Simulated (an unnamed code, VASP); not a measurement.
## BAs: VASP beside the unnamed code

Wanted: the spread between two codes on one cell, functional and k mesh. The cell is taken from a series of runs on this material, whose earlier steps may have relaxed, scaled, displaced or heated it; both programs get it as it stands.

Calculated with the unnamed code; plane waves, with VASP 6.6.1 beside it; PBE.

## (1) The starting structure

The structure is tetragonal, space group I-4m2 (No. 119). Conventional cell: a = 3.503 Å, b = 3.503 Å, c = 4.741 Å, α = 90.00°, β = 90.00°, γ = 90.00°. Nearest to B lie 4 As at 2.11 Å. Nearest to As lie 4 B at 2.11 Å. Farther neighbours are not listed.

Structure file:

```cif
data_structure
_symmetry_space_group_name_H-M 'P 1'
_symmetry_Int_Tables_number 1
_cell_length_a 3.4282
_cell_length_b 3.4282
_cell_length_c 3.5027
_cell_angle_alpha 59.278
_cell_angle_beta 59.278
_cell_angle_gamma 61.443
_cell_volume 29.08
loop_
_atom_site_label
_atom_site_type_symbol
_atom_site_fract_x
_atom_site_fract_y
_atom_site_fract_z
_atom_site_occupancy
B1 B 0.00000 0.00000 0.00000 1
As2 As 0.75000 0.75000 0.75000 1
```

## (2) VASP: zone-centre phonons, PBE

Second derivatives magnify differences that forces hide, and they need a tight electronic threshold.

Lines of VASP's logs that name or quote its potential files are left out.

Input file INCAR:

```
SYSTEM = BAs
PREC = Accurate
ENCUT = 500
EDIFF = 1E-08
NELM = 120
ISMEAR = 0
SIGMA = 0.01
LREAL = .FALSE.
ALGO = Normal
GGA = PE
NBANDS = 10
LORBIT = 11
LWAVE = .FALSE.
LCHARG = .FALSE.
ISIF = 2
IBRION = 8
LEPSILON = .TRUE.
LASPH = .TRUE.
GGA_COMPAT = .FALSE.
EFERMI = MIDGAP
KPAR = 2
```

Input file POSCAR:

```
BAs
1.0
    0.0000000000      2.4768039317      2.3702648018
    2.4768039317      0.0000000000      2.3702648018
    2.4768039317      2.4768039317      0.0000000000
B As
1 1
Direct
    0.0000000000      0.0000000000      0.0000000000
    0.7500000000      0.7500000000      0.7500000000
```

Input file KPOINTS:

```
Automatic mesh
0
Gamma
12 12 12
0 0 0
```

The projector-augmented-wave data sets are B and As (PBE family, release 64).

Run with:

```console
> mpirun -np 2 vasp_std
```

Numbers of over 12 decimals in the logs are rounded to 6 here.

Output:

```text
[banner, memory and clock lines left out]
running    2 mpi-ranks, on    1 nodes
 distrk:  each k-point on    1 cores,    2 groups
 distr:  one band on    1 cores,    1 groups

 POSCAR found type information on POSCAR B As
 POSCAR found :  2 types and       2 ions
 LDA part: xc-table for (Slater+PW92), standard interpolation
 POSCAR, INCAR and KPOINTS ok, starting setup
 FFT: planning ... GRIDC
 FFT: planning ... GRID_SOFT
 FFT: planning ... GRID
 WAVECAR not read
 entering main loop
       N       E                     dE             d eps       ncg     rms          rms(c)
DAV:   1     0.121462833719E+02    0.12146E+02   -0.36825E+03  3260   0.679E+02
DAV:   2    -0.112296408808E+02   -0.23376E+02   -0.22369E+02  4662   0.102E+02
DAV:   3    -0.118905882535E+02   -0.66095E+00   -0.65919E+00  3876   0.171E+01
DAV:   4    -0.118925842325E+02   -0.19960E-02   -0.19958E-02  3974   0.104E+00
DAV:   5    -0.118925874705E+02   -0.32380E-05   -0.32379E-05  3802   0.424E-02    0.448E+00
DAV:   6    -0.114243997612E+02    0.46819E+00   -0.14473E+00  3510   0.506E+00    0.220E+00
DAV:   7    -0.113796006829E+02    0.44799E-01   -0.14818E-01  4050   0.205E+00    0.928E-01
DAV:   8    -0.113737054209E+02    0.58953E-02   -0.19269E-02  3602   0.825E-01    0.945E-02
DAV:   9    -0.113740043164E+02   -0.29890E-03   -0.76723E-04  3760   0.166E-01    0.522E-02
DAV:  10    -0.113741709964E+02   -0.16668E-03   -0.22275E-04  3570   0.955E-02    0.126E-02
DAV:  11    -0.113741768785E+02   -0.58820E-05   -0.67259E-06  4136   0.181E-02    0.988E-03
DAV:  12    -0.113741771217E+02   -0.24317E-06   -0.29352E-06  3598   0.100E-02    0.287E-03
DAV:  13    -0.113741771638E+02   -0.42142E-07   -0.80738E-08  4026   0.199E-03    0.109E-03
DAV:  14    -0.113741772847E+02   -0.12086E-06   -0.18525E-08  3580   0.916E-04    0.939E-05
DAV:  15    -0.113741772891E+02   -0.44612E-08   -0.45576E-10  2078   0.166E-04
   1 F= -.11374177E+02 E0= -.11374177E+02  d E =0.000000E+00
 Linear response reoptimize wavefunctions to high precision
DAV:   1    -0.113741772798E+02    0.92676E-08   -0.11894E-10  2336   0.630E-05
DAV:   2    -0.113741772798E+02    0.21600E-11   -0.49934E-12  1968   0.156E-05
 Linear response G [H, r] |phi>, progress :
  Direction:   1
       N       E                     dE             d eps       ncg     rms
RMM:   1    -0.435895958538E+02   -0.43590E+02   -0.28066E+01  8368   0.456E+01
RMM:   2    -0.344259593521E+02    0.91636E+01   -0.28654E+00  5347   0.111E+01
RMM:   3    -0.344342615599E+02   -0.83022E-02   -0.24877E-02  5612   0.972E-01
RMM:   4    -0.344346009194E+02   -0.33936E-03    0.15558E-04  5750   0.115E-01
RMM:   5    -0.344346482413E+02   -0.47322E-04    0.53355E-05  5755   0.144E-02
RMM:   6    -0.344346529387E+02   -0.46973E-05    0.13778E-05  5753   0.220E-03
RMM:   7    -0.344346534521E+02   -0.51342E-06    0.88990E-06  5260   0.439E-04
RMM:   8    -0.344346535407E+02   -0.88656E-07    0.84880E-06  4683   0.208E-04
RMM:   9    -0.344346535432E+02   -0.25021E-08    0.76935E-06  4234   0.180E-04
RMM:  10    -0.344346535548E+02   -0.11529E-07    0.63424E-06  3671   0.179E-04
RMM:  11    -0.344346536058E+02   -0.50985E-07    0.39446E-06  3192   0.180E-04
RMM:  12    -0.344346535842E+02    0.21560E-07    0.73815E-06  2771   0.180E-04
 Linear response G [H, r] |phi>, progress :
  Direction:   2
       N       E                     dE             d eps       ncg     rms
RMM:   1    -0.364505173671E+02   -0.36451E+02    0.92949E+00  8236   0.434E+01
RMM:   2    -0.300916242451E+02    0.63589E+01   -0.22753E+00  5323   0.999E+00
RMM:   3    -0.300984284103E+02   -0.68042E-02   -0.21032E-02  5680   0.869E-01
RMM:   4    -0.300986847164E+02   -0.25631E-03    0.75132E-05  5791   0.103E-01
RMM:   5    -0.300987224964E+02   -0.37780E-04    0.28175E-05  5802   0.132E-02
RMM:   6    -0.300987262838E+02   -0.37874E-05   -0.26562E-06  5772   0.202E-03
RMM:   7    -0.300987266940E+02   -0.41014E-06   -0.66451E-06  5216   0.406E-04
RMM:   8    -0.300987267214E+02   -0.27469E-07   -0.68517E-06  4669   0.189E-04
RMM:   9    -0.300987267170E+02    0.44371E-08   -0.68441E-06  4337   0.163E-04
RMM:  10    -0.300987267045E+02    0.12486E-07   -0.60010E-06  3726   0.162E-04
RMM:  11    -0.300987266540E+02    0.50533E-07   -0.22607E-06  3210   0.162E-04
RMM:  12    -0.300987267150E+02   -0.61080E-07   -0.24834E-06  2728   0.163E-04
 Linear response G [H, r] |phi>, progress :
  Direction:   3
       N       E                     dE             d eps       ncg     rms
RMM:   1    -0.389011662989E+02   -0.38901E+02    0.91672E+00  8095   0.449E+01
RMM:   2    -0.322648036964E+02    0.66364E+01   -0.26320E+00  5309   0.107E+01
RMM:   3    -0.322724715804E+02   -0.76679E-02   -0.27079E-02  5631   0.930E-01
RMM:   4    -0.322724538028E+02    0.17778E-04   -0.39176E-04  5737   0.112E-01
RMM:   5    -0.322724535493E+02    0.25344E-06   -0.91714E-06  5737   0.141E-02
RMM:   6    -0.322724534596E+02    0.89669E-07   -0.39635E-07  5690   0.213E-03
[...]
RMM:   4    -0.666504495736E+00   -0.28954E-06   -0.33031E-07  5610   0.257E-03
RMM:   5    -0.666504497667E+00   -0.19305E-08   -0.41336E-09  5142   0.257E-04
 change of polarisation eV/A/(eV/A) component  2 :     0.556     1.333    -0.343
 dielectric tensor                  component  2 :     3.462     9.294    -2.133
[...]
dielectric tensor                  component  2 :     1.781    10.418     0.129
 Linear response to external field, progress :
  Direction:   3
       N       E                     dE             d eps       ncg     rms          rms(c)
RMM:   1    -0.697956624163E+00   -0.69796E+00   -0.31798E+00 12602   0.306E+00
RMM:   2    -0.719439798697E+00   -0.21483E-01   -0.77552E-03  9260   0.440E-01    0.130E+00
RMM:   3    -0.712465155236E+00    0.69746E-02   -0.58683E-03  9454   0.452E-01    0.771E-01
RMM:   4    -0.751336901982E+00   -0.38872E-01   -0.89368E-03  9252   0.588E-01    0.851E-02
RMM:   5    -0.757667141021E+00   -0.63302E-02   -0.21825E-04  9425   0.977E-02    0.135E-02
RMM:   6    -0.758084623153E+00   -0.41748E-03   -0.43762E-06  9711   0.151E-02    0.655E-03
RMM:   7    -0.758405552043E+00   -0.32093E-03   -0.26891E-06  9379   0.121E-02    0.577E-04
RMM:   8    -0.758419002739E+00   -0.13451E-04   -0.25827E-08  9931   0.105E-03    0.174E-04
RMM:   9    -0.758416946108E+00    0.20566E-05   -0.16632E-09  9387   0.328E-04    0.470E-05
RMM:  10    -0.758417378886E+00   -0.43278E-06    0.88057E-10  8561   0.109E-04    0.509E-06
 change of polarisation eV/A/(eV/A) component  3 :     0.518     0.114     1.394
 dielectric tensor                  component  3 :     3.222     0.710     9.676
 Linear response DOF=           4
 Linear response progress:
  Degree of freedom:   1/  4
       N       E                     dE             d eps       ncg     rms          rms(c)
RMM:   1    -0.418793011578E-01   -0.41879E-01    0.50007E-03 22753   0.108E+00
RMM:   2    -0.390719013145E-01    0.28074E-02   -0.11535E-03 14938   0.219E-01    0.870E-02
RMM:   3    -0.391438370791E-01   -0.71936E-04   -0.94300E-05 15976   0.560E-02    0.472E-02
RMM:   4    -0.393727294015E-01   -0.22889E-03   -0.86394E-05 15533   0.536E-02    0.774E-03
RMM:   5    -0.393386547019E-01    0.34075E-04   -0.11230E-06 16367   0.910E-03    0.652E-04
RMM:   6    -0.393359172595E-01    0.27374E-05   -0.10314E-08 16476   0.810E-04    0.332E-04
RMM:   7    -0.393355169013E-01    0.40036E-06   -0.11864E-09 16452   0.412E-04    0.444E-05
RMM:   8    -0.393357071702E-01   -0.19027E-06    0.31834E-09 16770   0.832E-05    0.165E-05
RMM:   9    -0.393356806709E-01    0.26499E-07    0.34750E-09 16957   0.356E-05    0.475E-06
RMM:  10    -0.393356855561E-01   -0.48852E-08    0.31295E-09 16672   0.149E-05    0.593E-07
 first order change of Fermi-energy   0.12159E-04
 force on displaced ion       1 direction 1 : -14.592  -0.000   0.000
 Born effective charge ion    1 direction 1 :  -0.308   0.000   0.000
 Linear response progress:
  Degree of freedom:   2/  4
       N       E                     dE             d eps       ncg     rms          rms(c)
RMM:   1    -0.413423865662E-01   -0.41342E-01    0.42427E-03 12955   0.106E+00
RMM:   2    -0.389812724270E-01    0.23611E-02   -0.10456E-03  8766   0.208E-01    0.843E-02
RMM:   3    -0.390452941489E-01   -0.64022E-04   -0.85389E-05  9286   0.537E-02    0.457E-02
RMM:   4    -0.392556726034E-01   -0.21038E-03   -0.75433E-05  9107   0.508E-02    0.803E-03
RMM:   5    -0.392235656063E-01    0.32107E-04   -0.11684E-06  9501   0.927E-03    0.667E-04
RMM:   6    -0.392206115230E-01    0.29541E-05   -0.13956E-08  9555   0.860E-04    0.321E-04
RMM:   7    -0.392198349508E-01    0.77657E-06   -0.47994E-09  9582   0.448E-04    0.570E-05
RMM:   8    -0.392200278614E-01   -0.19291E-06   -0.38687E-10  9714   0.106E-04    0.171E-05
RMM:   9    -0.392200067474E-01    0.21114E-07   -0.91810E-11  9885   0.369E-05    0.498E-06
RMM:  10    -0.392200141842E-01   -0.74368E-08   -0.22212E-11  9574   0.128E-05    0.107E-06
 first order change of Fermi-energy   0.43685E-03
 force on displaced ion       1 direction 3 :   0.000   0.000 -14.868
 Born effective charge ion    1 direction 3 :   0.000   0.000  -0.385
 Linear response progress:
  Degree of freedom:   3/  4
       N       E                     dE             d eps       ncg     rms          rms(c)
RMM:   1    -0.394516682869E-01   -0.39452E-01    0.35188E-02 23386   0.115E+00
RMM:   2    -0.372457861972E-01    0.22059E-02   -0.95811E-04 15090   0.218E-01    0.932E-02
RMM:   3    -0.371044345560E-01    0.14135E-03   -0.19494E-05 16297   0.301E-02    0.554E-02
RMM:   4    -0.370963135291E-01    0.81210E-05   -0.26390E-05 15921   0.368E-02    0.364E-03
RMM:   5    -0.370972504500E-01   -0.93692E-06   -0.23977E-07 16731   0.392E-03    0.871E-04
RMM:   6    -0.370948999025E-01    0.23505E-05   -0.23829E-08 16460   0.105E-03    0.245E-04
RMM:   7    -0.370923487412E-01    0.25512E-05   -0.74464E-09 16797   0.411E-04    0.346E-05
RMM:   8    -0.370923326904E-01    0.16051E-07   -0.39695E-09 17243   0.457E-05    0.251E-05
RMM:   9    -0.370924789463E-01   -0.14626E-06   -0.51367E-09 16798   0.466E-05    0.289E-06
RMM:  10    -0.370924646235E-01    0.14323E-07   -0.50674E-09 16222   0.103E-05    0.154E-06
RMM:  11    -0.370924659748E-01   -0.13512E-08    0.84359E-10 15124   0.993E-06    0.196E-07
 first order change of Fermi-energy   0.22855E-04
 force on displaced ion       2 direction 1 : -14.587   0.000   0.000
 Born effective charge ion    2 direction 1 :   0.302   0.000   0.000
 Linear response progress:
  Degree of freedom:   4/  4
       N       E                     dE             d eps       ncg     rms          rms(c)
RMM:   1    -0.384301415808E-01   -0.38430E-01    0.37706E-02 13320   0.112E+00
RMM:   2    -0.370025556976E-01    0.14276E-02   -0.87352E-04  8908   0.209E-01    0.884E-02
RMM:   3    -0.368375848006E-01    0.16497E-03   -0.22634E-05  9554   0.309E-02    0.527E-02
RMM:   4    -0.367878924360E-01    0.49692E-04   -0.31349E-05  9254   0.381E-02    0.377E-03
RMM:   5    -0.367930095931E-01   -0.51172E-05   -0.38565E-07  9707   0.450E-03    0.816E-04
RMM:   6    -0.367918006812E-01    0.12089E-05   -0.18908E-08  9623   0.972E-04    0.284E-04
RMM:   7    -0.367889673960E-01    0.28333E-05   -0.49673E-09  9662   0.530E-04    0.298E-05
RMM:   8    -0.367889258356E-01    0.41560E-07   -0.11326E-10 10073   0.510E-05    0.201E-05
RMM:   9    -0.367890357605E-01   -0.10992E-06   -0.23020E-10  9764   0.463E-05    0.177E-06
RMM:  10    -0.367890300571E-01    0.57034E-08    0.22813E-10  9434   0.102E-05    0.859E-07
 first order change of Fermi-energy   0.30104E-03
 force on displaced ion       2 direction 3 :   0.000   0.000 -14.866
 Born effective charge ion    2 direction 3 :   0.000   0.000   0.377
 Born effective charges drift removed
 Linear response finished
```

From OUTCAR (step 2):

```text
ion  position               nearest neighbor table
   1  0.000  0.000  0.000-   2 2.11   2 2.11   2 2.11   2 2.11
   2  0.750  0.750  0.750-   1 2.11   1 2.11   1 2.11   1 2.11

  LATTYP: Found a body centered tetragonal cell.
 ALAT       =     3.5027297115
 C/A-ratio  =     1.3533815036

 Subroutine GETGRP returns: Found  8 space group operations
 (whereof  8 operations were pure point group operations)

The static configuration has the point symmetry D_2d.

 Found    163 irreducible k-points:

   k-points           NKPTS =    163   k-points in BZ     NKDIM =    163   number of bands    NBANDS=     10

   dimension x,y,z NGX =    28 NGY =   28 NGZ =   28
   dimension x,y,z NGXF=    56 NGYF=   56 NGZF=   56

   ENCUT  =  500.0 eV  36.75 Ry    6.06 a.u.   6.25  6.25  6.39*2*pi/ulx,y,z

   NELECT =       8.0000    total number of electrons

 k-points in reciprocal lattice and weights: Automatic mesh
   0.00000000  0.00000000  0.00000000       0.001
   0.08333333  0.00000000  0.00000000       0.005
   0.16666667  0.00000000  0.00000000       0.005
   0.25000000  0.00000000  0.00000000       0.005
   0.33333333  0.00000000  0.00000000       0.005
   0.41666667  0.00000000  0.00000000       0.005
   0.50000000  0.00000000  0.00000000       0.002
   0.08333333  0.08333333  0.00000000       0.001
   0.16666667  0.08333333  0.00000000       0.005
[...]
-0.33333333  0.16666667  0.50000000       0.002
  -0.25000000  0.25000000  0.50000000       0.001

 average (electrostatic) potential at core
       1 -27.5926       2 -49.4115

  Total       -1.3691287     -1.3691287      0.0813254      0.0000000      0.0000000     -0.0000000
  in kB      -75.4301088    -75.4301088      4.4805000      0.0000000      0.0000000     -0.0000000
  external PRESSURE =     -48.7932392 kB  Pullay stress =       0.0000000 kB

  energy-cutoff  :      500.00
  volume of cell :       29.08
      direct lattice vectors                 reciprocal lattice vectors
     0.000000000  2.476803932  2.370264802    -0.201873065  0.201873065  0.210946895
     2.476803932  0.000000000  2.370264802     0.201873065 -0.201873065  0.210946895
     2.476803932  2.476803932  0.000000000     0.201873065  0.201873065 -0.210946895

 POSITION                                       TOTAL-FORCE (eV/Angst)
 -----------------------------------------------------------------------------------
      0.00000      0.00000      0.00000         0.000000      0.000000      0.000000
      3.71521      3.71521      3.55540        -0.000000     -0.000000      0.000000
 -----------------------------------------------------------------------------------
    total drift:                               -0.000000     -0.000000      0.000000

 MACROSCOPIC STATIC DIELECTRIC TENSOR (including local field effects in DFT)
 ------------------------------------------------------
          10.417540     0.000000     0.000000
          -0.000000    10.417540     0.000000
           0.000000     0.000000     9.676172
 ------------------------------------------------------

 PIEZOELECTRIC TENSOR (including local field effects)  for field in x, y, z        (C/m^2)
          XX          YY          ZZ          XY          YZ          ZX
  --------------------------------------------------------------------------------
  x    -0.00000     0.00000     0.00000     0.00000     0.00548     0.00000
  y    -0.00000    -0.00000     0.00000     0.00000     0.00000     0.00548
  z     0.00000     0.00000     0.00000    -0.02935     0.00000     0.00000

 BORN EFFECTIVE CHARGES (including local field effects) (in |e|, cummulative output)
 ---------------------------------------------------------------------------------
 ion    1
    1    -0.30381     0.00000    -0.00000
    2     0.00000    -0.30381     0.00000
    3     0.00000     0.00000    -0.38110
 ion    2
    1     0.30381     0.00000     0.00000
    2     0.00000     0.30381     0.00000
    3     0.00000     0.00000     0.38110

 Eigenvectors and eigenvalues of the dynamical matrix
 ----------------------------------------------------

   1 f  =   19.611381 THz   123.221941 2PiTHz  654.165254 cm-1    81.106118 meV
             X         Y         Z           dx          dy          dz
      0.000000  0.000000  0.000000    -0.000000   -0.000000    0.934832
      3.715206  3.715206  3.555397    -0.000000   -0.000000   -0.355090

   2 f  =   19.428091 THz   122.070295 2PiTHz  648.051357 cm-1    80.348092 meV
             X         Y         Z           dx          dy          dz
      0.000000  0.000000  0.000000     0.000000   -0.934844   -0.000000
      3.715206  3.715206  3.555397     0.000000    0.355058    0.000000

   3 f  =   19.428091 THz   122.070295 2PiTHz  648.051357 cm-1    80.348092 meV
             X         Y         Z           dx          dy          dz
      0.000000  0.000000  0.000000     0.934844    0.000000    0.000000
      3.715206  3.715206  3.555397    -0.355058    0.000000    0.000000

   4 f/i=    0.000359 THz     0.002253 2PiTHz    0.011960 cm-1     0.001483 meV
             X         Y         Z           dx          dy          dz
      0.000000  0.000000  0.000000     0.000000   -0.000000    0.355090
      3.715206  3.715206  3.555397     0.000000   -0.000000    0.934832

   5 f/i=    0.001014 THz     0.006370 2PiTHz    0.033818 cm-1     0.004193 meV
             X         Y         Z           dx          dy          dz
      0.000000  0.000000  0.000000    -0.348403    0.068421    0.000000
      3.715206  3.715206  3.555397    -0.917323    0.180147    0.000000

   6 f/i=    0.001014 THz     0.006370 2PiTHz    0.033818 cm-1     0.004193 meV
             X         Y         Z           dx          dy          dz
      0.000000  0.000000  0.000000     0.068421    0.348403    0.000000
      3.715206  3.715206  3.555397     0.180147    0.917323    0.000000

 MACROSCOPIC STATIC DIELECTRIC TENSOR IONIC CONTRIBUTION
 ------------------------------------------------------
           0.039366    -0.000000    -0.000000
           0.000000     0.039366    -0.000000
          -0.000000    -0.000000     0.060788
 ------------------------------------------------------

 ELASTIC MODULI CONTR FROM IONIC RELAXATION (kBar)
 Direction    XX          YY          ZZ          XY          YZ          ZX
 --------------------------------------------------------------------------------
 XX           0.0000      0.0000      0.0000      0.0000      0.0000      0.0000
 YY           0.0000      0.0000      0.0000      0.0000      0.0000      0.0000
 ZZ           0.0000      0.0000      0.0000      0.0000      0.0000      0.0000
 XY           0.0000      0.0000      0.0000    -99.1339      0.0000      0.0000
 YZ           0.0000      0.0000      0.0000      0.0000    -81.0708     -0.0000
 ZX           0.0000      0.0000      0.0000      0.0000      0.0000    -76.7251
 --------------------------------------------------------------------------------

 PIEZOELECTRIC TENSOR IONIC CONTR  for field in x, y, z        (C/m^2)
          XX          YY          ZZ          XY          YZ          ZX
  --------------------------------------------------------------------------------
  x     0.00000     0.00000     0.00000    -0.00000     0.05316     0.00000
  y     0.00000     0.00000     0.00000    -0.00000    -0.00000     0.05171
  z     0.00000     0.00000     0.00000     0.07305    -0.00000    -0.00000
```

(Part 1 of 2 ends here.)

[Lines on the potential files, build, host, timing and source positions are cut from VASP's logs without a mark.]

[Logs are printed without paths, hosts, clocks, repeated set-up lines and the standing remarks that a program may print on its own settings, such as how far it seeks lower states.]

[Hosts, paths, dates, database ids (printed as entryN), source tags and the programs' standing remarks are cut or masked in the printed files.]

[VASP runs that did not converge can be left out without a line of their own.]
